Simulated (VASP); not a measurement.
# Mg3Zn (Pm-3m) in VASP: further runs, part 3 of 3

VASP 6.6.1. Earlier steps stand in the parts before.

## (4) Single point, PBEsol

This run uses another cell than the first one, of 20.52 Å³/atom, 1.077 times its volume.

INCAR

```
PREC = Accurate
ENCUT = 520
EDIFF = 1E-7
ISMEAR = 0
SIGMA = 0.1
LREAL = False
LASPH = True
NELM = 100
ALGO = Normal
ISIF = 2
LWAVE = False
LCHARG = False
GGA = PS
NBANDS = 17
```

KPOINTS

```
Automatic mesh
0
Gamma
  6 6 6
```

POSCAR

```
Mg3Zn
1.0
    4.3456199023      0.0000000000      0.0000000000
    0.0000000000      4.3456199023      0.0000000000
    0.0000000000      0.0000000000      4.3456199023
Mg Zn
3 1
Direct
    0.5000000000      0.5000000000      0.0000000000
    0.5000000000      0.0000000000      0.5000000000
    0.0000000000      0.5000000000      0.5000000000
    0.0000000000      0.0000000000      0.0000000000
```

Potentials or basis: VASP PAW PBE potentials, release 64 (Mg, Zn).

Command:

```
$ cat potpaw_PBE.64/Mg/POTCAR potpaw_PBE.64/Zn/POTCAR > POTCAR
$ mpirun -np 1 vasp_std > vasp.out
```

OUTCAR:

```text
PREC = Accurate
   ENCUT = 520
   EDIFF = 1E-7
   ISMEAR = 0
   LREAL = False
   LASPH = True
   NELM = 100
   ISIF = 2
   GGA = PS

 ion  position               nearest neighbor table
   1  0.500  0.500  0.000-   2 3.07   3 3.07   4 3.07   2 3.07   3 3.07   2 3.07   4 3.07   2 3.07
                             3 3.07   4 3.07   3 3.07   4 3.07
   2  0.500  0.000  0.500-   1 3.07   3 3.07   4 3.07   1 3.07   4 3.07   1 3.07   3 3.07   1 3.07
                             3 3.07   4 3.07   4 3.07   3 3.07
   3  0.000  0.500  0.500-   1 3.07   2 3.07   4 3.07   1 3.07   4 3.07   2 3.07   4 3.07   4 3.07
                             1 3.07   2 3.07   1 3.07   2 3.07
   4  0.000  0.000  0.000-   1 3.07   2 3.07   3 3.07   2 3.07   3 3.07   1 3.07   3 3.07   3 3.07
                             1 3.07   2 3.07   2 3.07   1 3.07

  LATTYP: Found a simple cubic cell.
 ALAT       =     4.3456199023

  Lattice vectors:

 A1 = (   4.3456199023,   0.0000000000,   0.0000000000)
 A2 = (   0.0000000000,   4.3456199023,   0.0000000000)
 A3 = (   0.0000000000,   0.0000000000,   4.3456199023)

Analysis of symmetry for initial positions (statically):
=====================================================================
 Subroutine PRICEL returns:
 Original cell was already a primitive cell.

 Routine SETGRP: Setting up the symmetry group for a
 simple cubic supercell.

 Subroutine GETGRP returns: Found 48 space group operations
 (whereof 48 operations were pure point group operations)
 out of a pool of 48 trial point group operations.

The static configuration has the point symmetry O_h .

Analysis of symmetry for dynamics (positions and initial velocities):
=====================================================================
 Subroutine PRICEL returns:
 Original cell was already a primitive cell.

 Routine SETGRP: Setting up the symmetry group for a
 simple cubic supercell.

 Subroutine GETGRP returns: Found 48 space group operations
 (whereof 48 operations were pure point group operations)
 out of a pool of 48 trial point group operations.

The dynamic configuration has the point symmetry O_h .

 Subroutine INISYM returns: Found 48 space group operations
 (whereof 48 operations are pure point group operations),
 and found     1 'primitive' translations

----------------------------------------------------------------------------------------

                                     Primitive cell

  volume of cell :      82.0645

  direct lattice vectors                    reciprocal lattice vectors
     4.345619902  0.000000000  0.000000000     0.230116766  0.000000000  0.000000000
     0.000000000  4.345619902  0.000000000     0.000000000  0.230116766  0.000000000
     0.000000000  0.000000000  4.345619902     0.000000000  0.000000000  0.230116766

  length of vectors
     4.345619902  4.345619902  4.345619902     0.230116766  0.230116766  0.230116766

  position of ions in fractional coordinates (direct lattice)
     0.500000000  0.500000000  0.000000000
     0.500000000  0.000000000  0.500000000
     0.000000000  0.500000000  0.500000000
     0.000000000  0.000000000  0.000000000

  ion indices of the primitive-cell ions
   primitive index   ion index
                 1           1
[... 28 lines left out ...]
 Found     20 irreducible k-points:

 Following reciprocal coordinates:
            Coordinates               Weight
  0.000000  0.000000  0.000000      1.000000
  0.166667  0.000000  0.000000      6.000000
  0.333333  0.000000  0.000000      6.000000
  0.500000  0.000000  0.000000      3.000000
  0.166667  0.166667  0.000000     12.000000
  0.333333  0.166667  0.000000     24.000000
[... 12 lines left out ...]
  0.500000  0.500000  0.333333      6.000000
  0.500000  0.500000  0.500000      1.000000
   k-points           NKPTS =     20   k-points in BZ     NKDIM =     20   number of bands    NBANDS=     17
   number of dos      NEDOS =    301   number of ions     NIONS =      4
   total plane-waves  NPLWV =  32768
   dimension x,y,z NGX =    32 NGY =   32 NGZ =   32
   dimension x,y,z NGXF=    64 NGYF=   64 NGZF=   64
   ions per type =               3   1
   NGX,Y,Z   is equivalent  to a cutoff of  12.24, 12.24, 12.24 a.u.
   NGXF,Y,Z  is equivalent  to a cutoff of  24.48, 24.48, 24.48 a.u.
 SYSTEM =  unknown system
   PREC   = accura    normal or accurate (medium, high low for compatibility)
   ISTART =      0    job   : 0-new  1-cont  2-samecut
   ICHARG =      2    charge: 1-file 2-atom 10-const
   ISPIN  =      1    spin polarized calculation?
   LNONCOLLINEAR =      F non collinear calculations
   LSORBIT =      F    spin-orbit coupling
   LASPH  =      T    aspherical Exc in radial PAW
   ENCUT  =  520.0 eV  38.22 Ry    6.18 a.u.   8.08  8.08  8.08*2*pi/ulx,y,z
   NELM   =    100;   NELMIN=  2; NELMDL= -5     # of ELM steps
   EDIFF  = 0.1E-06   stopping-criterion for ELM
   LREAL  =      F    real-space projection
   EDIFFG = 0.1E-05   stopping-criterion for IOM
   NSW    =      0    number of steps for IOM
   IBRION =     -1    ionic relax: 0-MD 1-quasi-New 2-CG
   NFREE  =      0    steps in history (QN), initial steepest desc. (CG)
   ISIF   =      2    stress and relaxation
   ISYM   =      2    0-nonsym 1-usesym 2-fastsym
   POTIM  = 0.5000    time-step for ionic-motion
   TEBEG  =    0.0;   TEEND  =   0.0 temperature during run
   PSTRESS=    0.0 pullay stress
   NELECT =      18.0000    total number of electrons
   NUPDOWN=      -1.0000    fix difference up-down
   EMIN   =  10.00;   EMAX   =-10.00  energy-range for DOS
   EFERMI =   0.00;   METHOD = LEGACY
   ISMEAR =     0;   SIGMA  =   0.10  broadening in eV -4-tet -1-fermi 0-gaus
   EFERMI_NEDOS =   21; number of points for ismear=-14 and -15
   IALGO  =     38    algorithm
   IMIX   =      4    mixing-type and parameters
     AMIX     =   0.40;   BMIX     =  1.00
     AMIX_MAG =   1.60;   BMIX_MAG =  1.00
  volume/ion in A,a.u.               =      20.52       138.45
  Fermi-wavevector in a.u.,A,eV,Ry     =   0.987296  1.865718 13.262318  0.974753
  Thomas-Fermi vector in A             =   2.118739
   LORBIT       =      0    0 simple, 1 ext, 2 COOP (PROOUT), +10 PAW based schemes
   GGA     = PS    functional components
   LHFCALC =     F    Hartree Fock is set to
   AEXX    =    0.0000 exact exchange contribution
   IVDW    =     0    specifies the selected vdW correction
   LEPSILON=     F    determine dielectric tensor
   LRPA    =     F    only Hartree local field effects (RPA)
 non-spin polarized calculation
 Gauss-broadening in eV      SIGMA  =   0.10
  energy-cutoff  :      520.00
  volume of cell :       82.06
 maximum number of plane-waves:      2272
   NGX = 17   NGY = 17   NGZ = 17

 number of electron      18.0000001 magnetization

 Free energy of the ion-electron system (eV)
  ---------------------------------------------------
  ext. energy  EPLUGINS =         0.00000000
  ---------------------------------------------------
  free energy    TOTEN  =        -6.76928620 eV

  energy without entropy =       -6.75700760  energy(sigma->0) =       -6.76314690

 E-fermi :   2.5892     XC(G=0):  -9.2171

 val. band max:        2.5349605801   @ k =   0.5000   0.1667   0.1667
 cond. band min:       2.6054104403   @ k =   0.1667   0.0000   0.0000
 fundamental gap:      0.0704498602
 Fermi energy:         2.5892205089

 k-point     1 :       0.0000    0.0000    0.0000
  band No.  band energies     occupation
      1      -5.0049      2.00000
      2      -4.4069      2.00000
      3      -4.4069      2.00000
      4      -4.3488      2.00000
      5      -4.3488      2.00000
      6      -4.3488      2.00000
[... 377 lines left out ...]
      4      -4.3024      2.00000
      5      -4.3024      2.00000
      6      -0.3760      2.00000
[... 9 lines left out ...]
     16      14.7957      0.00000
     17      14.8774      0.00000

------------------------ aborting loop because EDIFF is reached ----------------------------------------

  FORCE on cell =-STRESS in cart. coord.  units (eV):
  Direction    XX          YY          ZZ          XY          YZ          ZX
  --------------------------------------------------------------------------------------
  -------------------------------------------------------------------------------------
  Total       -0.7488589     -0.7488589     -0.7488589      0.0000000     -0.0000000      0.0000000
  in kB      -14.6202688    -14.6202688    -14.6202688      0.0000000     -0.0000000      0.0000000
  external PRESSURE =     -14.6202688 kB  Pullay stress =       0.0000000 kB

 VOLUME and BASIS-vectors are now :
 -----------------------------------------------------------------------------
  energy-cutoff  :      520.00
  volume of cell :       82.06
      direct lattice vectors                 reciprocal lattice vectors
     4.345619902  0.000000000  0.000000000     0.230116766  0.000000000  0.000000000
     0.000000000  4.345619902  0.000000000     0.000000000  0.230116766  0.000000000
     0.000000000  0.000000000  4.345619902     0.000000000  0.000000000  0.230116766

 POSITION                                       TOTAL-FORCE (eV/Angst)
 -----------------------------------------------------------------------------------
      2.17281      2.17281      0.00000         0.000000      0.000000      0.000000
      2.17281      0.00000      2.17281         0.000000      0.000000      0.000000
      0.00000      2.17281      2.17281         0.000000      0.000000      0.000000
      0.00000      0.00000      0.00000         0.000000      0.000000      0.000000
 -----------------------------------------------------------------------------------
    total drift:                               -0.000000      0.000000      0.000000

  FREE ENERGIE OF THE ION-ELECTRON SYSTEM (eV)
  ---------------------------------------------------
  free  energy   TOTEN  =        -6.7692862044 eV

  energy  without entropy=       -6.7570076028  energy(sigma->0) =       -6.76314690
```

OSZICAR:

```text
N       E                     dE             d eps       ncg     rms          rms(c)
DAV:   1     0.546264242000E+02    0.54626E+02   -0.74526E+03   680   0.981E+02
DAV:   2    -0.469336169397E+01   -0.59320E+02   -0.56474E+02   739   0.189E+02
DAV:   3    -0.692772842424E+01   -0.22344E+01   -0.22137E+01   882   0.352E+01
DAV:   4    -0.694656752063E+01   -0.18839E-01   -0.18830E-01   801   0.321E+00
DAV:   5    -0.694681897006E+01   -0.25145E-03   -0.25144E-03   911   0.353E-01    0.250E+00
DAV:   6    -0.680017656183E+01    0.14664E+00   -0.82930E-01   896   0.169E+01    0.160E+00
DAV:   7    -0.678001541662E+01    0.20161E-01   -0.49350E-02   863   0.339E+00    0.766E-01
DAV:   8    -0.676949449493E+01    0.10521E-01   -0.66209E-03   753   0.462E-01    0.720E-02
DAV:   9    -0.676929616733E+01    0.19833E-03   -0.72528E-04   919   0.373E-01    0.302E-02
DAV:  10    -0.676928658337E+01    0.95840E-05   -0.56666E-05   811   0.865E-02    0.103E-02
DAV:  11    -0.676928614547E+01    0.43790E-06   -0.56951E-06   894   0.323E-02    0.217E-03
DAV:  12    -0.676928620445E+01   -0.58975E-07   -0.35669E-07   786   0.680E-03
   1 F= -.67692862E+01 E0= -.67631469E+01  d E =-.122786E-01
```

Wall time 8.6 s (1 thread of Intel Xeon 6975P-C (Granite Rapids), shared host); peak memory 0.18 GiB.

Results:

```yaml
Free_energy: -6.7693 eV
Pressure: -1.5 GPa
Band_gap_on_the_k_mesh: none (metal or under the smearing width)
```

Levels at points of the mesh, in eV from the Fermi level:
```
           k point  band 5  band 6  band 7  band 8  band 9  band 10  band 11  band 12  band 13  band 14
(0.00, 0.00, 0.00)   -6.94   -6.94   -0.20   -0.20   -0.20    -0.17     1.76     1.76     7.12     7.12
(0.50, 0.00, 0.00)   -6.93   -5.81   -5.28    1.43    1.43     1.96     2.07     2.07     2.79     3.03
(0.50, 0.50, 0.00)   -6.89   -4.34   -3.35   -3.35   -3.12     2.93     3.46     4.14     4.14     4.44
(0.50, 0.50, 0.50)   -6.89   -2.97   -1.79   -1.78   -1.78    -1.78    -0.68    -0.68    -0.68    12.20
```

Caveat: the PAW data sets were made with another functional, which shifts forces and pressure a little.

## (5) Single point, PBEsol

This run uses another cell than the first one, of 21.00 Å³/atom, 1.103 times its volume.

INCAR

```
SYSTEM = Mg3Zn
  PREC = Accurate
  ENCUT = 520
  EDIFF = 1E-7
  ISMEAR = 0
  SIGMA = 0.1
  LREAL = .False.
  LASPH = .True.
  NELM = 80
  ALGO = Normal
  ISIF = 2
  LWAVE = .False.
  LCHARG = .False.
  GGA = PS
  NBANDS = 17
```

KPOINTS

```
Automatic mesh
0
Gamma
  6 6 6
  0 0 0
```

POSCAR

```
Mg3Zn
1.0
    4.3798387907      0.0000000000      0.0000000000
    0.0000000000      4.3798387907      0.0000000000
    0.0000000000      0.0000000000      4.3798387907
Mg Zn
3 1
Direct
    0.5000000000      0.5000000000      0.0000000000
    0.5000000000      0.0000000000      0.5000000000
    0.0000000000      0.5000000000      0.5000000000
    0.0000000000      0.0000000000      0.0000000000
```

Command:

```
$ cat potpaw_PBE.64/Mg/POTCAR potpaw_PBE.64/Zn/POTCAR > POTCAR
$ mpirun -np 1 vasp_std > vasp.out
```

Run time: 12 s. Hardware: 1 thread of Intel Xeon 6975P-C (Granite Rapids), shared host; peak memory 0.2 GiB.

The run converged. Its results:

- Free energy: -6.7464 eV
- Pressure: -2.3 GPa
- Band gap on the k mesh: none (metal or under the smearing width)

Levels at points of the mesh, in eV from the Fermi level:
| k point | band 6 | band 7 | band 8 | band 9 | band 10 | band 11 | band 12 | band 13 |
| --- | --- | --- | --- | --- | --- | --- | --- | --- |
| (0.00, 0.00, 0.00) | -6.91 | -0.19 | -0.19 | -0.19 | -0.19 | 1.71 | 1.71 | 6.99 |
| (0.50, 0.00, 0.00) | -5.74 | -5.21 | 1.42 | 1.42 | 1.96 | 2.03 | 2.03 | 2.66 |
| (0.50, 0.50, 0.00) | -4.29 | -3.31 | -3.31 | -3.09 | 2.90 | 3.41 | 4.07 | 4.07 |
| (0.50, 0.50, 0.50) | -2.95 | -1.76 | -1.74 | -1.74 | -1.74 | -0.71 | -0.71 | -0.71 |

Caveat: the PAW data sets were made with another functional, which shifts forces and pressure a little.

## (6) Single point, PBEsol

This run uses another cell than the first one, of 21.49 Å³/atom, 1.128 times its volume.

INCAR

```
SYSTEM = Mg3Zn
  ALGO = Normal
  EDIFF = 1E-6
  ENCUT = 520
  GGA = PS
  ISIF = 2
  ISMEAR = 0
  LASPH = .True.
  LCHARG = .False.
  LREAL = .False.
  LWAVE = .False.
  NBANDS = 17
  NELM = 80
  PREC = Accurate
  SIGMA = 0.1
```

KPOINTS

```
k-points
0
Gamma
  6 6 6
  0 0 0
```

POSCAR

```
Mg3Zn
1.0
    4.4135311824      0.0000000000      0.0000000000
    0.0000000000      4.4135311824      0.0000000000
    0.0000000000      0.0000000000      4.4135311824
Mg Zn
3 1
Direct
    0.5000000000      0.5000000000      0.0000000000
    0.5000000000      0.0000000000      0.5000000000
    0.0000000000      0.5000000000      0.5000000000
    0.0000000000      0.0000000000      0.0000000000
```

Potentials or basis: VASP PAW PBE potentials, release 64 (Mg, Zn).

Command:

```
$ cat potpaw_PBE.64/Mg/POTCAR potpaw_PBE.64/Zn/POTCAR > POTCAR
$ mpirun -np 1 vasp_std > vasp.out
```

It took 10 s on 1 thread of Intel Xeon 6975P-C (Granite Rapids), shared host; peak memory 0.2 GiB.

The run converged. Its results:

| Quantity | Value |
| --- | --- |
| Free energy | -6.7142 eV |
| Pressure | -3.0 GPa |
| Band gap on the k mesh | none (metal or under the smearing width) |

Levels at points of the mesh, in eV from the Fermi level:
```
           k point  band 6  band 7  band 8  band 9  band 10  band 11  band 12  band 13
(0.00, 0.00, 0.00)   -6.89   -0.21   -0.19   -0.19    -0.19     1.66     1.66     6.87
(0.50, 0.00, 0.00)   -5.67   -5.14    1.41    1.41     1.96     2.00     2.00     2.53
(0.50, 0.50, 0.00)   -4.24   -3.26   -3.26   -3.06     2.88     3.36     4.01     4.01
(0.50, 0.50, 0.50)   -2.93   -1.73   -1.70   -1.70    -1.70    -0.74    -0.74    -0.74
```

Caveat: the PAW data sets were made with another functional, which shifts forces and pressure a little.

## (7) Summary

| cell | gap on the mesh (eV) | pressure (GPa) |
| --- | --- | --- |
| Pm-3m, 19.05 Å³/atom | none | 1.7 |
| Pm-3m, 20.03 Å³/atom | none | -0.6 |
| Pm-3m, 20.52 Å³/atom | none | -1.5 |
| Pm-3m, 21.0 Å³/atom | none | -2.3 |
| Pm-3m, 21.49 Å³/atom | none | -3.0 |

Alike in all rows: task single point; level PBEsol; potentials or basis VASP PAW PBE potentials, release 64 (Mg, Zn); no spin polarisation; k mesh 6 × 6 × 6; cutoff (eV) 520; smearing gaussian 0.1 eV.

Every run on the cell as given and a fine mesh finds a metal.

Caveats: the PAW data sets were made with another functional, which shifts forces and pressure a little.

Total energies depend on the potentials used, so only differences within one code and one set of settings carry meaning.
